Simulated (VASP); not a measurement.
# Si16CO in VASP: a series of runs

Si16CO is run at these levels: PBE+D3(BJ); tasks: single point.

Everything below comes from runs of VASP 6.6.1. Logs are shortened: lines on timing, memory, paths and dates and some standing lists are left out, and cuts for length are marked.

### Step 1. The cell of the first run

The cell holds a slab with vacuum, 18 atoms: a = 7.631 Å, b = 6.313 Å, c = 23.082 Å, α = 90.00°, β = 90.00°, γ = 90.00°.

### Step 2. Single point, PBE+D3(BJ)

INCAR

```
SYSTEM = Si16CO
PREC = Accurate
ENCUT = 520
EDIFF = 1E-6
ISMEAR = 0
SIGMA = 0.05
LREAL = .FALSE.
LASPH = .TRUE.
NELM = 120
ALGO = Normal
ISIF = 2
LWAVE = .FALSE.
LCHARG = .FALSE.
LDIPOL = .TRUE.
IDIPOL = 3
DIPOL = 0.5 0.5 0.298
GGA = PE
IVDW = 12
NBANDS = 52
GGA_COMPAT = .FALSE.
NELMDL = -8
```

KPOINTS

```
Automatic mesh
0
G
  4 4 1
  0 0 0
```

POSCAR

```
Si16CO
1.0
    7.6310340394      0.0000000000      0.0000000000
    0.0000000000      6.3129357895      0.0000000000
    0.0000000000      0.0000000000     23.0818711397
Si O C
16 1 1
Direct
    0.0000000000      0.9369021388      0.1732961759
    0.5000000000      0.9369021388      0.1732961759
    0.0000000000      0.5630978612      0.1732961759
    0.5000000000      0.5630978612      0.1732961759
    0.2500000000      0.4369021388      0.2210152226
    0.7500000000      0.4369021388      0.2210152226
    0.2500000000      0.0630978612      0.2210152226
    0.7500000000      0.0630978612      0.2210152226
    0.2500000000      0.9332664454      0.3170352467
    0.7500000000      0.9332664454      0.3170352467
    0.2500000000      0.5667335546      0.3170352467
    0.7500000000      0.5667335546      0.3170352467
    0.0000000000      0.4266292815      0.3566379472
    0.5000000000      0.4266292815      0.3566379472
    0.0000000000      0.0733707185      0.3566379472
    0.5000000000      0.0733707185      0.3566379472
    0.2500000000      0.6766292815      0.5169369098
    0.2500000000      0.6766292815      0.5667595604
```

Potentials or basis: VASP PAW PBE potentials, release 64 (Si, O, C).

Command:

```console
$ cat potpaw_PBE.64/Si/POTCAR potpaw_PBE.64/O/POTCAR potpaw_PBE.64/C/POTCAR > POTCAR
$ mpirun -np 1 vasp_std > vasp.out
```

OUTCAR:

```text
SYSTEM = Si16CO
   PREC = Accurate
   ENCUT = 520
   EDIFF = 1E-6
   ISMEAR = 0
   LREAL = .FALSE.
   LASPH = .TRUE.
   NELM = 120
   ISIF = 2
   GGA = PE
   IVDW = 12
   NELMDL = -8
 IVDW          = 12

 ion  position               nearest neighbor table
   1  0.000  0.937  0.173-   7 2.34   8 2.34   3 2.36
   2  0.500  0.937  0.173-   7 2.34   8 2.34   4 2.36
   3  0.000  0.563  0.173-   5 2.34   6 2.34   1 2.36
   4  0.500  0.563  0.173-   5 2.34   6 2.34   2 2.36
   5  0.250  0.437  0.221-   3 2.34   4 2.34   7 2.36  11 2.36
   6  0.750  0.437  0.221-   3 2.34   4 2.34   8 2.36  12 2.36
   7  0.250  0.063  0.221-   1 2.34   2 2.34   5 2.36   9 2.36
   8  0.750  0.063  0.221-   1 2.34   2 2.34   6 2.36  10 2.36
   9  0.250  0.933  0.317-  15 2.29  16 2.29  11 2.31   7 2.36
  10  0.750  0.933  0.317-  15 2.29  16 2.29  12 2.31   8 2.36
  11  0.250  0.567  0.317-  13 2.29  14 2.29   9 2.31   5 2.36
  12  0.750  0.567  0.317-  13 2.29  14 2.29  10 2.31   6 2.36
  13  0.000  0.427  0.357-  15 2.23  12 2.29  11 2.29
  14  0.500  0.427  0.357-  16 2.23  12 2.29  11 2.29
  15  0.000  0.073  0.357-  13 2.23  10 2.29   9 2.29
  16  0.500  0.073  0.357-  14 2.23  10 2.29   9 2.29
  17  0.250  0.677  0.517-  18 1.15
  18  0.250  0.677  0.567-  17 1.15

  LATTYP: Found a simple orthorhombic cell.
 ALAT       =     6.3129357895
 B/A-ratio  =     1.2087932293
 C/A-ratio  =     3.6562816270

  Lattice vectors:

 A1 = (   0.0000000000,  -6.3129357895,   0.0000000000)
 A2 = (   7.6310340394,   0.0000000000,   0.0000000000)
 A3 = (   0.0000000000,   0.0000000000,  23.0818711397)

Analysis of symmetry for initial positions (statically):
=====================================================================
 Subroutine PRICEL returns:
 Original cell was already a primitive cell.

 Routine SETGRP: Setting up the symmetry group for a
 simple orthorhombic supercell.

 Subroutine GETGRP returns: Found  2 space group operations
 (whereof  1 operations were pure point group operations)
 out of a pool of  8 trial point group operations.

The static configuration has the point symmetry C_1 .
 The point group associated with its full space group is C_1h.

Analysis of symmetry for dynamics (positions and initial velocities):
=====================================================================
 Subroutine PRICEL returns:
 Original cell was already a primitive cell.

 Routine SETGRP: Setting up the symmetry group for a
 simple orthorhombic supercell.

 Subroutine GETGRP returns: Found  2 space group operations
 (whereof  1 operations were pure point group operations)
 out of a pool of  8 trial point group operations.

The dynamic configuration has the point symmetry C_1 .
 The point group associated with its full space group is C_1h.

 Subroutine INISYM returns: Found  2 space group operations
 (whereof  1 operations are pure point group operations),
 and found     1 'primitive' translations

----------------------------------------------------------------------------------------

                                     Primitive cell

  volume of cell :    1111.9513

  direct lattice vectors                    reciprocal lattice vectors
     7.631034039  0.000000000  0.000000000     0.131043840  0.000000000  0.000000000
     0.000000000  6.312935790  0.000000000     0.000000000  0.158404906  0.000000000
     0.000000000  0.000000000 23.081871140     0.000000000  0.000000000  0.043324044

  length of vectors
     7.631034039  6.312935790 23.081871140     0.131043840  0.158404906  0.043324044

  position of ions in fractional coordinates (direct lattice)
     0.000000000  0.936902139  0.173296176
     0.500000000  0.936902139  0.173296176
     0.000000000  0.563097861  0.173296176
     0.500000000  0.563097861  0.173296176
     0.250000000  0.436902139  0.221015223
     0.750000000  0.436902139  0.221015223
[... 10 lines left out ...]
     0.250000000  0.676629281  0.516936910
     0.250000000  0.676629281  0.566759560

  ion indices of the primitive-cell ions
   primitive index   ion index
                 1           1
                 2           2
                 3           3
                 4           4
                 5           5
                 6           6
[... 10 lines left out ...]
                17          17
                18          18

----------------------------------------------------------------------------------------

 KPOINTS: Automatic mesh

Automatic generation of k-mesh.
 Grid dimensions read from file:
 generate k-points for:    4    4    1

 Generating k-lattice:

  Cartesian coordinates                     Fractional coordinates (reciprocal lattice)
     0.032760960  0.000000000  0.000000000     0.250000000  0.000000000  0.000000000
     0.000000000  0.039601226  0.000000000     0.000000000  0.250000000  0.000000000
     0.000000000  0.000000000  0.043324044     0.000000000  0.000000000  1.000000000

  Length of vectors
     0.032760960  0.039601226  0.043324044

  Shift w.r.t. Gamma in fractional coordinates (k-lattice)
     0.000000000  0.000000000  0.000000000

 Subroutine IBZKPT returns following result:
 ===========================================

 Found      9 irreducible k-points:

 Following reciprocal coordinates:
            Coordinates               Weight
  0.000000  0.000000  0.000000      1.000000
  0.250000  0.000000  0.000000      2.000000
  0.500000  0.000000  0.000000      1.000000
  0.000000  0.250000  0.000000      2.000000
  0.250000  0.250000  0.000000      4.000000
  0.500000  0.250000  0.000000      2.000000
  0.000000  0.500000  0.000000      1.000000
  0.250000  0.500000  0.000000      2.000000
  0.500000  0.500000  0.000000      1.000000
   k-points           NKPTS =      9   k-points in BZ     NKDIM =      9   number of bands    NBANDS=     52
   number of dos      NEDOS =    301   number of ions     NIONS =     18
   total plane-waves  NPLWV = 518400
   dimension x,y,z NGX =    60 NGY =   48 NGZ =  180
   dimension x,y,z NGXF=   120 NGYF=   96 NGZF=  360
   ions per type =              16   1   1
   NGX,Y,Z   is equivalent  to a cutoff of  13.07, 12.64, 12.96 a.u.
   NGXF,Y,Z  is equivalent  to a cutoff of  26.14, 25.28, 25.93 a.u.
 SYSTEM =  Si16CO
   PREC   = accura    normal or accurate (medium, high low for compatibility)
   ISTART =      0    job   : 0-new  1-cont  2-samecut
   ICHARG =      2    charge: 1-file 2-atom 10-const
   ISPIN  =      1    spin polarized calculation?
   LNONCOLLINEAR =      F non collinear calculations
   LSORBIT =      F    spin-orbit coupling
   LASPH  =      T    aspherical Exc in radial PAW
   ENCUT  =  520.0 eV  38.22 Ry    6.18 a.u.  14.19 11.74 42.92*2*pi/ulx,y,z
   NELM   =    120;   NELMIN=  2; NELMDL= -8     # of ELM steps
   EDIFF  = 0.1E-05   stopping-criterion for ELM
   LREAL  =      F    real-space projection
   EDIFFG = 0.1E-04   stopping-criterion for IOM
   NSW    =      0    number of steps for IOM
   IBRION =     -1    ionic relax: 0-MD 1-quasi-New 2-CG
   NFREE  =      0    steps in history (QN), initial steepest desc. (CG)
   ISIF   =      2    stress and relaxation
   ISYM   =      2    0-nonsym 1-usesym 2-fastsym
   POTIM  = 0.5000    time-step for ionic-motion
   TEBEG  =    0.0;   TEEND  =   0.0 temperature during run
   PSTRESS=    0.0 pullay stress
   NELECT =      74.0000    total number of electrons
   NUPDOWN=      -1.0000    fix difference up-down
   EMIN   =  10.00;   EMAX   =-10.00  energy-range for DOS
   EFERMI =   0.00;   METHOD = LEGACY
   ISMEAR =     0;   SIGMA  =   0.05  broadening in eV -4-tet -1-fermi 0-gaus
   EFERMI_NEDOS =   21; number of points for ismear=-14 and -15
   IALGO  =     38    algorithm
   IMIX   =      4    mixing-type and parameters
     AMIX     =   0.40;   BMIX     =  1.00
     AMIX_MAG =   1.60;   BMIX_MAG =  1.00
  volume/ion in A,a.u.               =      61.78       416.88
  Fermi-wavevector in a.u.,A,eV,Ry     =   0.663422  1.253687  5.988323  0.440129
  Thomas-Fermi vector in A             =   1.736797
   LORBIT       =      0    0 simple, 1 ext, 2 COOP (PROOUT), +10 PAW based schemes
   GGA     = PE    functional components
   LHFCALC =     F    Hartree Fock is set to
   AEXX    =    0.0000 exact exchange contribution
   IVDW    =    12    specifies the selected vdW correction
   LEPSILON=     F    determine dielectric tensor
   LRPA    =     F    only Hartree local field effects (RPA)
 non-spin polarized calculation
 Gauss-broadening in eV      SIGMA  =   0.05
  energy-cutoff  :      520.00
  volume of cell :     1111.95
 maximum number of plane-waves:     29992
 NGX is ok and might be reduce to    60
   NGX = 29   NGY = 23   NGZ = 85

 dipolmoment           0.000000      0.000000      0.000001 electrons x Angstroem

 number of electron      74.0000003 magnetization

 dipolmoment           0.000000      0.000000     -0.006308 electrons x Angstroem

 Free energy of the ion-electron system (eV)
  ---------------------------------------------------
  ext. energy  EPLUGINS =         0.00000000
  ---------------------------------------------------
  free energy    TOTEN  =       -93.56224603 eV

  energy without entropy =      -93.55762420  energy(sigma->0) =      -93.55993512

 E-fermi :  -1.5085     XC(G=0):  -3.7315

 val. band max:       -1.5592866384   @ k =   0.0000   0.2500   0.0000
 cond. band min:      -1.4623919289   @ k =   0.2500   0.5000   0.0000
 fundamental gap:      0.0968947095
 Fermi energy:        -1.5084585748

 k-point     1 :       0.0000    0.0000    0.0000
  band No.  band energies     occupation
      1     -26.1165      2.00000
      2     -13.1638      2.00000
      3     -11.8488      2.00000
      4     -11.4720      2.00000
      5     -11.0284      2.00000
      6     -10.7973      2.00000
[... 41 lines left out ...]
     48       1.5417      0.00000
     49       1.5560      0.00000
[... 414 lines left out ...]
     48       1.8539      0.00000
     49       1.8541      0.00000
 [bands above 49 left out]

------------------------ aborting loop because EDIFF is reached ----------------------------------------

 vacuum level on the upper side and lower side of the slab       (xc-potential included)        -0.121        -0.095

 Edisp (eV)   -4.23976

 E8    (eV) :    -1.8294

  FORCE on cell =-STRESS in cart. coord.  units (eV):
  Direction    XX          YY          ZZ          XY          YZ          ZX
  --------------------------------------------------------------------------------------
  -------------------------------------------------------------------------------------
  Total       3.68206    -2.10567    -4.36826     0.00000     0.00168     0.00000
  in kB       5.30538    -3.03400    -6.29410     0.00000     0.00243     0.00000
  external pressure =       -1.34 kB  Pullay stress =        0.00 kB

 VOLUME and BASIS-vectors are now :
 -----------------------------------------------------------------------------
  energy-cutoff  :      520.00
  volume of cell :     1111.95
      direct lattice vectors                 reciprocal lattice vectors
     7.631034039  0.000000000  0.000000000     0.131043840  0.000000000  0.000000000
     0.000000000  6.312935790  0.000000000     0.000000000  0.158404906  0.000000000
     0.000000000  0.000000000 23.081871140     0.000000000  0.000000000  0.043324044

 POSITION                                       TOTAL-FORCE (eV/Angst)
 -----------------------------------------------------------------------------------
      0.00000      5.91460      4.00000         0.000251     -0.778279      0.627344
      3.81552      5.91460      4.00000        -0.000251     -0.778279      0.627344
      0.00000      3.55480      4.00000        -0.000521      0.778236      0.626145
      3.81552      3.55480      4.00000         0.000521      0.778236      0.626145
      1.90776      2.75814      5.10144         0.000000      0.014171     -0.586353
      5.72328      2.75814      5.10144         0.000000      0.014086     -0.588466
[... 10 lines left out ...]
      1.90776      4.27152     11.93187         0.000000      0.001099      0.699675
      1.90776      4.27152     13.08187         0.000000     -0.000934     -0.746544
 -----------------------------------------------------------------------------------
    total drift:                                0.000000     -0.000197     -0.001236

  FREE ENERGIE OF THE ION-ELECTRON SYSTEM (eV)
  ---------------------------------------------------
  free  energy   TOTEN  =       -97.8020090678 eV

  energy  without entropy=      -97.7973872432  energy(sigma->0) =      -97.79969816

 vacuum level on the upper side and lower side of the slab         3.103         3.137
```

It took 25 min on 1 thread of Oxide Virtual Turin-like, shared host; peak memory 1.1 GiB.

What came out:

```yaml
Free_energy: -97.8020 eV
Largest_force: 1.000 eV/Å
Band_gap_on_the_k_mesh: zero (bands 37 and 38 overlap by 0.35 eV)
Dispersion_energy_per_atom: -0.236 eV
```

Forces in eV/Å, atoms in the order of the input:
```
Si   0.000 -0.778  0.627
Si   0.000 -0.778  0.627
Si  -0.001  0.778  0.626
Si   0.001  0.778  0.626
Si   0.000  0.014 -0.586
Si   0.000  0.014 -0.588
Si   0.000 -0.015 -0.588
Si   0.000 -0.014 -0.589
Si   0.000 -0.003 -0.001
Si   0.000 -0.002 -0.002
Si   0.000  0.004  0.002
Si   0.000  0.002 -0.002
Si   0.004 -0.067 -0.027
Si  -0.004 -0.067 -0.027
Si   0.003  0.067 -0.025
Si  -0.003  0.067 -0.025
O    0.000  0.001  0.700
C    0.000 -0.001 -0.747
```

Levels at points of the mesh, in eV from the Fermi level:
```tsv
k point	band 35	band 36	band 37	band 38	band 39	band 40
(0.00, 0.00, 0.00)	-0.60	-0.10	-0.07	0.06	0.28	1.20
(0.50, 0.00, 0.00)	-1.17	-0.11	-0.11	0.73	0.74	1.36
(0.00, 0.50, 0.00)	-0.98	-0.97	-0.52	0.23	0.44	0.74
(0.50, 0.50, 0.00)	-0.66	-0.46	-0.46	0.28	0.28	0.52
```

(Part 1 of 2 ends here.)

The gap in the log of VASP goes by the Fermi energy; the results here count the filled bands.